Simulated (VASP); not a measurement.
# InP: time-dependent DFT spectra

Wanted: excitation energies of InP from time-dependent DFT. No run with exact exchange ended well, so the account stays semilocal. The cell is of the zinc-blende type, one of the forms listed for this formula. The start is a cell from a database of measured crystal structures.

Method: LDA; plane waves and PAW (In_d, P), in the first sound run; inputs show where later runs differ, in VASP 6.6.1.

This is a report of a sequence of runs, with most program output left out.

The database entry behind the starting cell differs from later determinations by our own check (0.1 to 0.3 % short, probably kX units), so it need not match the best structure at ambient conditions.

**1. Set-up**

Symmetry: F-43m, No. 216, cubic system. The conventional cell has a = 5.861 Å, b = 5.861 Å, c = 5.861 Å, α = 90.00°, β = 90.00°, γ = 90.00°. Nearest to In lie 4 P at 2.54 Å. Nearest to P lie 4 In at 2.54 Å. Farther neighbours are not listed.

As a file:

```xyz
2
Lattice="0.0000 2.9305 2.9305 2.9305 0.0000 2.9305 2.9305 2.9305 0.0000" Properties=species:S:1:pos:R:3 pbc="T T T"
In    0.0000    0.0000    0.0000
P     4.3957    4.3957    4.3957
```

**2. Ground state at LDA**

The orbitals come from a self-consistent LDA run. EDIFF is tight for accurate orbitals, and a narrow smearing avoids fractional occupations.

The input, INCAR:

```
SYSTEM = InP
PREC = Accurate
ENCUT = 300
EDIFF = 1E-08
NELM = 100
ISMEAR = 0
SIGMA = 0.01
LREAL = .FALSE.
ALGO = Normal
GGA = CA
NBANDS = 15
LORBIT = 11
LWAVE = .TRUE.
LCHARG = .FALSE.
KPAR = 4
```

The input, POSCAR:

```
InP
1.0
    0.0000000000      2.9305000000      2.9305000000
    2.9305000000      0.0000000000      2.9305000000
    2.9305000000      2.9305000000      0.0000000000
In P
1 1
Direct
    0.0000000000      0.0000000000      0.0000000000
    0.7500000000      0.7500000000      0.7500000000
```

The input, KPOINTS:

```
Automatic mesh
0
Gamma
6 6 6
0 0 0
```

The projector-augmented-wave data sets are In_d and P (PBE family, release 64).

Command:

```bash
$ mpirun -np 4 vasp_std
```

Elapsed: 1.8 s, on 4 MPI ranks of Intel Xeon 6975P-C (Granite Rapids), shared host; peak memory 0.44 GiB.

The gap is read on the k-mesh alone, so it is an upper bound where the band edges lie off the mesh. The PAW data sets were made with PBE, though LDA sets exist; this is a small mismatch.

Numbers from this step:

* free energy (TOTEN): -9.701 eV
* Fermi energy: 5.069 eV
* pressure: -1.347 GPa
* gap on the k-mesh: 0.5050 eV
* least direct gap on the k-mesh: 0.5050 eV

**3. Empty bands**

ALGO = Exact diagonalises the converged Hamiltonian in one step, and LOPTICS writes the k-derivatives of the orbitals (WAVEDER), which give the transition dipoles.

The input, INCAR:

```
SYSTEM = InP
PREC = Accurate
ENCUT = 300
ISMEAR = 0
SIGMA = 0.01
LREAL = .FALSE.
GGA = CA
NBANDS = 28
ALGO = Exact
NELM = 1
LWAVE = .TRUE.
LCHARG = .FALSE.
LOPTICS = .TRUE.
NEDOS = 1000
CSHIFT = 0.1
```

POSCAR is that of step 2.

KPOINTS is that of step 2.

Command:

```bash
$ mpirun -np 4 vasp_std
```

Run time: 2.8 s. Hardware: 4 MPI ranks; peak memory 0.53 GiB; 9 s of CPU time.

WAVECAR now holds 28 bands for 18 electrons. Its independent-particle dielectric tensor has xx, yy, zz = 37.3, 37.3, 37.3 on this mesh, which isn't tested for convergence in mesh or bands and lacks local fields. A value this large is set by the few k points at the smallest gap, and it enters the screening of any GW step.

**4. Casida equation on LDA**

This step: time-dependent LDA, Casida form; plane waves and PAW (In_d, P) (VASP 6.6.1).

The Casida equation, in the Tamm-Dancoff approximation (ANTIRES = 0), couples the pairs by a local exchange-correlation kernel; a semilocal kernel is short-ranged. On this coarse mesh the spectra break into peaks of single stars of k points, and those at the smallest gap weigh too much.

The input, INCAR:

```
SYSTEM = InP
PREC = Accurate
ENCUT = 300
ISMEAR = 0
SIGMA = 0.01
LREAL = .FALSE.
GGA = CA
NBANDS = 28
ALGO = TDHF
NBANDSO = 4
NBANDSV = 4
OMEGAMAX = 25
NEDOS = 1000
CSHIFT = 0.1
PRECFOCK = Fast
LWAVE = .FALSE.
LCHARG = .FALSE.
ANTIRES = 0
LFXC = .TRUE.
LADDER = .FALSE.
```

POSCAR is that of step 3.

KPOINTS is that of step 3.

Command:

```bash
$ mpirun -np 4 vasp_std
```

It took 13 s on 4 MPI ranks; peak memory 1.2 GiB; 50 s of CPU time.

This step gave:

* lowest excitation: 0.5087 eV

The imaginary dielectric function, xx has structure finer than the step of the table below, so its rows give means over 1 eV, whole bins alone (the curve runs from 0 to 25 eV). Peaks (eV: height): 0.5: 60.5, 1.9: 22.4, 2.3: 31.9, 3.9: 33.5.

From 4 filled and 4 empty bands alone, without any pair above OMEGAMAX = 25 eV, so strength is missing wherever others contribute; lines are broadened by CSHIFT, which also makes the tail under the first line. The imaginary dielectric function, xx by photon energy; means over each step:

photon energy (eV), imaginary dielectric function, xx and a bar:
```
        1        9.9 ###############
        2       14.3 ######################
        3        6.4 ##########
        4       20.0 ##############################
        5        6.6 ##########
        6        7.9 ############
        7        5.5 ########
        8        2.9 ####
        9        1.8 ###
       10        1.4 ##
       11        0.4 #
       12        0.3 
       13        0.4 #
       14        0.2 
       15        0.1 
       16        0.1 
       17        0.1 
       18        0.0 
       19        0.0 
       20        0.0 
       21        0.0
```

The lowest excitation lies at 0.509 eV, +4 meV against the direct gap of these orbitals. Peak heights aren't converged with the mesh, least of all at the onset.

**5. Results**

```yaml
casida_equation_on_lda: lowest vertical excitation 0.509 eV; direct gap 0.505 eV
```

**Reading.** The LDA kernel binds nothing: its lowest excitation, 0.509 eV, sits at the direct gap of 0.505 eV. The orbitals give an independent-particle dielectric component as large as 37 on this mesh, so the screening is unlikely to be converged. Only the bands set by NBANDSO and NBANDSV form pairs, and any pair above OMEGAMAX = 25 eV is dropped, so the spectrum is that of this window; the window can cut degenerate bands. Spin-orbit coupling is left out; with In in the cell it can split or shift band edges, by an amount that depends on which atoms form them and isn't tested here. Not tabulated here, as repeats of values shown or as unfit to read for their mesh, reference level or band range: eps2 curves (empty bands); eps1 curves and static values (Casida equation, empty bands); line lists of runs without attraction (Casida equation).

[Lines on the potential files, build, host, timing and source positions are cut from VASP's logs without a mark.]

[Logs are printed without paths, hosts, clocks, repeated set-up lines and the standing remarks that a program may print on its own settings, such as how far it seeks lower states.]

[Hosts, paths, dates, database ids (printed as entryN), source tags and the programs' standing remarks are cut or masked in the printed files.]

[Pressures printed for these runs are not shown converged in the cutoff: they can be off by several GPa and have the wrong sign.]

[In band tables of VASP the shares of atoms and orbitals are scaled to a sum of 1 inside the atoms' spheres.]
